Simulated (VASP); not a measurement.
# Ba3PbO (Pm-3m) in VASP: a series of runs

The runs below take Ba3PbO through single point, with PBEsol.

Program: VASP 6.6.1. These are calculated values, not measurements. Logs are shortened: lines on timing, memory, paths and dates and some standing lists are left out, and cuts for length are marked.

## 1. The cell of the first run

Symmetry: Pm-3m, No. 221, cubic system. The conventional cell has a = 5.459 Å, b = 5.459 Å, c = 5.459 Å, α = 90.00°, β = 90.00°, γ = 90.00°. Ba (site symmetry 4/mmm) has 2 O at 2.73 Å within 3.6 Å. Within 5.1 Å of Pb (site symmetry m-3m) lie 12 Ba at 3.86 Å and 8 O at 4.73 Å. O (site symmetry m-3m) has 6 Ba at 2.73 Å within 3.6 Å.

## 2. Single point, PBEsol

Contents of INCAR:

```
PREC = Accurate
ENCUT = 520
EDIFF = 1E-6
ISMEAR = -1
SIGMA = 0.15
LREAL = False
LASPH = True
NELM = 60
ALGO = Normal
ISIF = 2
LWAVE = False
LCHARG = False
GGA = PS
NBANDS = 33
```

Contents of KPOINTS:

```
Automatic mesh
0
Gamma
  4 4 4
```

Contents of POSCAR:

```
Ba3PbO
1.0
    5.4590000000      0.0000000000      0.0000000000
    0.0000000000      5.4590000000      0.0000000000
    0.0000000000      0.0000000000      5.4590000000
Ba Pb O
3 1 1
Direct
    0.0000000000      0.5000000000      0.5000000000
    0.5000000000      0.0000000000      0.5000000000
    0.5000000000      0.5000000000      0.0000000000
    0.0000000000      0.0000000000      0.0000000000
    0.5000000000      0.5000000000      0.5000000000
```

Potentials or basis: VASP PAW PBE potentials, release 64 (Ba_sv, Pb_d, O).

Launch:

```bash
$ cat potpaw_PBE.64/Ba_sv/POTCAR potpaw_PBE.64/Pb_d/POTCAR potpaw_PBE.64/O/POTCAR > POTCAR
$ mpirun -np 1 vasp_std > vasp.out
```

OUTCAR:

```text
PREC = Accurate
   ENCUT = 520
   EDIFF = 1E-6
   ISMEAR = -1
   LREAL = False
   LASPH = True
   NELM = 60
   ISIF = 2
   GGA = PS

 ion  position               nearest neighbor table
   1  0.000  0.500  0.500-   5 2.73   5 2.73   4 3.86   2 3.86   3 3.86   4 3.86   2 3.86   4 3.86
                             4 3.86   2 3.86   3 3.86   3 3.86   3 3.86   2 3.86
   2  0.500  0.000  0.500-   5 2.73   5 2.73   4 3.86   1 3.86   3 3.86   4 3.86   1 3.86   3 3.86
                             3 3.86   3 3.86   1 3.86   4 3.86   4 3.86   1 3.86
   3  0.500  0.500  0.000-   5 2.73   5 2.73   4 3.86   1 3.86   1 3.86   2 3.86   2 3.86   2 3.86
                             4 3.86   2 3.86   1 3.86   4 3.86   1 3.86   4 3.86
   4  0.000  0.000  0.000-   1 3.86   2 3.86   3 3.86   1 3.86   2 3.86   1 3.86   3 3.86   1 3.86
                             2 3.86   3 3.86   2 3.86   3 3.86
   5  0.500  0.500  0.500-   1 2.73   2 2.73   3 2.73   3 2.73   2 2.73   1 2.73

  LATTYP: Found a simple cubic cell.
 ALAT       =     5.4590000000

  Lattice vectors:

 A1 = (   5.4590000000,   0.0000000000,   0.0000000000)
 A2 = (   0.0000000000,   5.4590000000,   0.0000000000)
 A3 = (   0.0000000000,   0.0000000000,   5.4590000000)

Analysis of symmetry for initial positions (statically):
=====================================================================
 Subroutine PRICEL returns:
 Original cell was already a primitive cell.

 Routine SETGRP: Setting up the symmetry group for a
 simple cubic supercell.

 Subroutine GETGRP returns: Found 48 space group operations
 (whereof 48 operations were pure point group operations)
 out of a pool of 48 trial point group operations.

The static configuration has the point symmetry O_h .

Analysis of symmetry for dynamics (positions and initial velocities):
=====================================================================
 Subroutine PRICEL returns:
 Original cell was already a primitive cell.

 Routine SETGRP: Setting up the symmetry group for a
 simple cubic supercell.

 Subroutine GETGRP returns: Found 48 space group operations
 (whereof 48 operations were pure point group operations)
 out of a pool of 48 trial point group operations.

The dynamic configuration has the point symmetry O_h .

 Subroutine INISYM returns: Found 48 space group operations
 (whereof 48 operations are pure point group operations),
 and found     1 'primitive' translations

----------------------------------------------------------------------------------------

                                     Primitive cell

  volume of cell :     162.6819

  direct lattice vectors                    reciprocal lattice vectors
     5.459000000  0.000000000  0.000000000     0.183183733  0.000000000  0.000000000
     0.000000000  5.459000000  0.000000000     0.000000000  0.183183733  0.000000000
     0.000000000  0.000000000  5.459000000     0.000000000  0.000000000  0.183183733

  length of vectors
     5.459000000  5.459000000  5.459000000     0.183183733  0.183183733  0.183183733

  position of ions in fractional coordinates (direct lattice)
     0.000000000  0.500000000  0.500000000
     0.500000000  0.000000000  0.500000000
     0.500000000  0.500000000  0.000000000
     0.000000000  0.000000000  0.000000000
     0.500000000  0.500000000  0.500000000

  ion indices of the primitive-cell ions
   primitive index   ion index
                 1           1
                 2           2
                 3           3
                 4           4
                 5           5

----------------------------------------------------------------------------------------

 KPOINTS: Automatic mesh

Automatic generation of k-mesh.
 Grid dimensions read from file:
 generate k-points for:    4    4    4

 Generating k-lattice:

  Cartesian coordinates                     Fractional coordinates (reciprocal lattice)
     0.045795933  0.000000000  0.000000000     0.250000000  0.000000000  0.000000000
     0.000000000  0.045795933  0.000000000     0.000000000  0.250000000  0.000000000
     0.000000000  0.000000000  0.045795933     0.000000000  0.000000000  0.250000000

  Length of vectors
     0.045795933  0.045795933  0.045795933

  Shift w.r.t. Gamma in fractional coordinates (k-lattice)
     0.000000000  0.000000000  0.000000000

 Subroutine IBZKPT returns following result:
 ===========================================

 Found     10 irreducible k-points:

 Following reciprocal coordinates:
            Coordinates               Weight
  0.000000  0.000000  0.000000      1.000000
  0.250000  0.000000  0.000000      6.000000
  0.500000  0.000000  0.000000      3.000000
  0.250000  0.250000  0.000000     12.000000
  0.500000  0.250000  0.000000     12.000000
  0.500000  0.500000  0.000000      3.000000
  0.250000  0.250000  0.250000      8.000000
  0.500000  0.250000  0.250000     12.000000
  0.500000  0.500000  0.250000      6.000000
  0.500000  0.500000  0.500000      1.000000
   k-points           NKPTS =     10   k-points in BZ     NKDIM =     10   number of bands    NBANDS=     33
   number of dos      NEDOS =    301   number of ions     NIONS =      5
   total plane-waves  NPLWV =  74088
   dimension x,y,z NGX =    42 NGY =   42 NGZ =   42
   dimension x,y,z NGXF=    84 NGYF=   84 NGZF=   84
   ions per type =               3   1   1
   NGX,Y,Z   is equivalent  to a cutoff of  12.79, 12.79, 12.79 a.u.
   NGXF,Y,Z  is equivalent  to a cutoff of  25.58, 25.58, 25.58 a.u.
 SYSTEM =  unknown system
   PREC   = accura    normal or accurate (medium, high low for compatibility)
   ISTART =      0    job   : 0-new  1-cont  2-samecut
   ICHARG =      2    charge: 1-file 2-atom 10-const
   ISPIN  =      1    spin polarized calculation?
   LNONCOLLINEAR =      F non collinear calculations
   LSORBIT =      F    spin-orbit coupling
   LASPH  =      T    aspherical Exc in radial PAW
   ENCUT  =  520.0 eV  38.22 Ry    6.18 a.u.  10.15 10.15 10.15*2*pi/ulx,y,z
   NELM   =     60;   NELMIN=  2; NELMDL= -5     # of ELM steps
   EDIFF  = 0.1E-05   stopping-criterion for ELM
   LREAL  =      F    real-space projection
   EDIFFG = 0.1E-04   stopping-criterion for IOM
   NSW    =      0    number of steps for IOM
   IBRION =     -1    ionic relax: 0-MD 1-quasi-New 2-CG
   NFREE  =      0    steps in history (QN), initial steepest desc. (CG)
   ISIF   =      2    stress and relaxation
   ISYM   =      2    0-nonsym 1-usesym 2-fastsym
   POTIM  = 0.5000    time-step for ionic-motion
   TEBEG  =    0.0;   TEEND  =   0.0 temperature during run
   PSTRESS=    0.0 pullay stress
   NELECT =      50.0000    total number of electrons
   NUPDOWN=      -1.0000    fix difference up-down
   EMIN   =  10.00;   EMAX   =-10.00  energy-range for DOS
   EFERMI =   0.00;   METHOD = LEGACY
   ISMEAR =    -1;   SIGMA  =   0.15  broadening in eV -4-tet -1-fermi 0-gaus
   EFERMI_NEDOS =   21; number of points for ismear=-14 and -15
   IALGO  =     38    algorithm
   IMIX   =      4    mixing-type and parameters
     AMIX     =   0.40;   BMIX     =  1.00
     AMIX_MAG =   1.60;   BMIX_MAG =  1.00
  volume/ion in A,a.u.               =      32.54       219.57
  Fermi-wavevector in a.u.,A,eV,Ry     =   1.104804  2.087776 16.607148  1.220591
  Thomas-Fermi vector in A             =   2.241282
   LORBIT       =      0    0 simple, 1 ext, 2 COOP (PROOUT), +10 PAW based schemes
   GGA     = PS    functional components
   LHFCALC =     F    Hartree Fock is set to
   AEXX    =    0.0000 exact exchange contribution
   IVDW    =     0    specifies the selected vdW correction
   LEPSILON=     F    determine dielectric tensor
   LRPA    =     F    only Hartree local field effects (RPA)
 non-spin polarized calculation
  energy-cutoff  :      520.00
  volume of cell :      162.68
 maximum number of plane-waves:      4416
 NGX is ok and might be reduce to    42
   NGX = 21   NGY = 21   NGZ = 21

 number of electron      50.0000002 magnetization

 Free energy of the ion-electron system (eV)
  ---------------------------------------------------
  ext. energy  EPLUGINS =         0.00000000
  ---------------------------------------------------
  free energy    TOTEN  =       -22.66960207 eV

  energy without entropy =      -22.56907904  energy(sigma->0) =      -22.61934055

 E-fermi :   3.7693     XC(G=0):  -9.2811

 val. band max:        3.5793712786   @ k =   0.5000   0.5000   0.5000
 cond. band min:       3.8262343173   @ k =   0.0000   0.0000   0.0000
 fundamental gap:      0.2468630387
 Fermi energy:         3.7693474221

 k-point     1 :       0.0000    0.0000    0.0000
  band No.  band energies     occupation
      1     -24.6546      2.00000
      2     -24.3912      2.00000
      3     -24.3912      2.00000
      4     -13.8338      2.00000
      5     -12.1171      2.00000
      6     -12.1171      2.00000
[... 25 lines left out ...]
     32       6.9690      0.00000
     33       7.2885      0.00000

 k-point     2 :       0.2500    0.0000    0.0000
  band No.  band energies     occupation
      1     -24.6211      2.00000
      2     -24.4235      2.00000
      3     -24.3907      2.00000
      4     -13.9609      2.00000
      5     -12.1236      2.00000
      6     -12.1236      2.00000
[... 25 lines left out ...]
     32       6.6578      0.00000
     33       7.3391      0.00000

 k-point     3 :       0.5000    0.0000    0.0000
  band No.  band energies     occupation
      1     -24.5682      2.00000
      2     -24.4750      2.00000
      3     -24.3902      2.00000
      4     -14.0748      2.00000
      5     -12.1299      2.00000
      6     -12.1299      2.00000
[... 25 lines left out ...]
     32       6.7043      0.00000
     33       6.8821      0.00000

 k-point     4 :       0.2500    0.2500    0.0000
  band No.  band energies     occupation
      1     -24.5908      2.00000
      2     -24.4327      2.00000
      3     -24.4091      2.00000
      4     -14.0869      2.00000
      5     -12.1241      2.00000
      6     -12.1236      2.00000
[... 25 lines left out ...]
     32       7.3998      0.00000
     33       7.7603      0.00000

 k-point     5 :       0.5000    0.2500    0.0000
  band No.  band energies     occupation
      1     -24.5409      2.00000
      2     -24.4743      2.00000
      3     -24.4149      2.00000
      4     -14.2004      2.00000
      5     -12.1290      2.00000
      6     -12.1233      2.00000
[... 25 lines left out ...]
     32       6.6588      0.00000
     33       7.2990      0.00000

 k-point     6 :       0.5000    0.5000    0.0000
  band No.  band energies     occupation
      1     -24.4797      2.00000
      2     -24.4735      2.00000
      3     -24.4735      2.00000
      4     -14.3143      2.00000
      5     -12.1281      2.00000
      6     -12.1281      2.00000
[... 25 lines left out ...]
     32       6.8629      0.00000
     33       7.0521      0.00000

 k-point     7 :       0.2500    0.2500    0.2500
  band No.  band energies     occupation
      1     -24.5650      2.00000
      2     -24.4322      2.00000
      3     -24.4322      2.00000
      4     -14.2117      2.00000
      5     -12.1239      2.00000
      6     -12.1235      2.00000
[... 25 lines left out ...]
     32       7.4267      0.00000
     33       7.4536      0.00000

 k-point     8 :       0.5000    0.2500    0.2500
  band No.  band energies     occupation
      1     -24.5208      2.00000
      2     -24.4736      2.00000
      3     -24.4316      2.00000
      4     -14.3250      2.00000
      5     -12.1234      2.00000
      6     -12.1231      2.00000
[... 25 lines left out ...]
     32       7.0663      0.00000
     33       7.7684      0.00000

 k-point     9 :       0.5000    0.5000    0.2500
  band No.  band energies     occupation
      1     -24.4760      2.00000
      2     -24.4729      2.00000
      3     -24.4729      2.00000
      4     -14.4383      2.00000
      5     -12.1224      2.00000
      6     -12.1224      2.00000
[... 25 lines left out ...]
     32       6.6329      0.00000
     33       7.4742      0.00000

 k-point    10 :       0.5000    0.5000    0.5000
  band No.  band energies     occupation
      1     -24.4723      2.00000
      2     -24.4723      2.00000
      3     -24.4723      2.00000
      4     -14.5520      2.00000
      5     -12.1164      2.00000
      6     -12.1164      2.00000
[... 25 lines left out ...]
     32       5.8895      0.00000
     33       8.0025      0.00000

------------------------ aborting loop because EDIFF is reached ----------------------------------------

  FORCE on cell =-STRESS in cart. coord.  units (eV):
  Direction    XX          YY          ZZ          XY          YZ          ZX
  --------------------------------------------------------------------------------------
  -------------------------------------------------------------------------------------
  Total       -0.2719832     -0.2719832     -0.2719832      0.0000000      0.0000000     -0.0000000
  in kB       -2.6786341     -2.6786341     -2.6786341      0.0000000      0.0000000     -0.0000000
  external PRESSURE =      -2.6786341 kB  Pullay stress =       0.0000000 kB

 VOLUME and BASIS-vectors are now :
 -----------------------------------------------------------------------------
  energy-cutoff  :      520.00
  volume of cell :      162.68
      direct lattice vectors                 reciprocal lattice vectors
     5.459000000  0.000000000  0.000000000     0.183183733  0.000000000  0.000000000
     0.000000000  5.459000000  0.000000000     0.000000000  0.183183733  0.000000000
     0.000000000  0.000000000  5.459000000     0.000000000  0.000000000  0.183183733

 POSITION                                       TOTAL-FORCE (eV/Angst)
 -----------------------------------------------------------------------------------
      0.00000      2.72950      2.72950         0.000000      0.000000      0.000000
      2.72950      0.00000      2.72950         0.000000      0.000000      0.000000
      2.72950      2.72950      0.00000         0.000000      0.000000      0.000000
      0.00000      0.00000      0.00000         0.000000      0.000000      0.000000
      2.72950      2.72950      2.72950         0.000000      0.000000      0.000000
 -----------------------------------------------------------------------------------
    total drift:                                0.000000     -0.000000     -0.000000

  FREE ENERGIE OF THE ION-ELECTRON SYSTEM (eV)
  ---------------------------------------------------
  free  energy   TOTEN  =       -22.6696020656 eV

  energy  without entropy=      -22.5690790441  energy(sigma->0) =      -22.61934055
```

Run time: 66 s. Hardware: 1 thread of AMD EPYC 7R43 (Zen 3), shared host; peak memory 0.24 GiB.

Results:

| Quantity | Value |
| --- | --- |
| Free energy | -22.6696 eV |
| Pressure | -0.3 GPa |
| Band gap on the k mesh | zero (filled and empty bands touch) |

Levels at points of the mesh, in eV from the Fermi level:
| k point | band 22 | band 23 | band 24 | band 25 | band 26 | band 27 | band 28 | band 29 |
| --- | --- | --- | --- | --- | --- | --- | --- | --- |
| (0.00, 0.00, 0.00) | -2.62 | -0.24 | -0.24 | 0.06 | 0.06 | 0.06 | 0.50 | 0.50 |
| (0.50, 0.00, 0.00) | -2.73 | -2.26 | -0.67 | -0.67 | 0.45 | 1.20 | 2.06 | 2.07 |
| (0.50, 0.50, 0.00) | -2.86 | -1.34 | -1.34 | -1.21 | 1.68 | 1.68 | 2.22 | 2.22 |
| (0.50, 0.50, 0.50) | -4.30 | -0.19 | -0.19 | -0.19 | 0.89 | 0.89 | 0.89 | 2.11 |

Caveat: the PAW data sets were made with another functional, which shifts forces and pressure a little; spin-orbit coupling is left out, which moves the levels of the heavy elements.

[end of part 1 of 2]
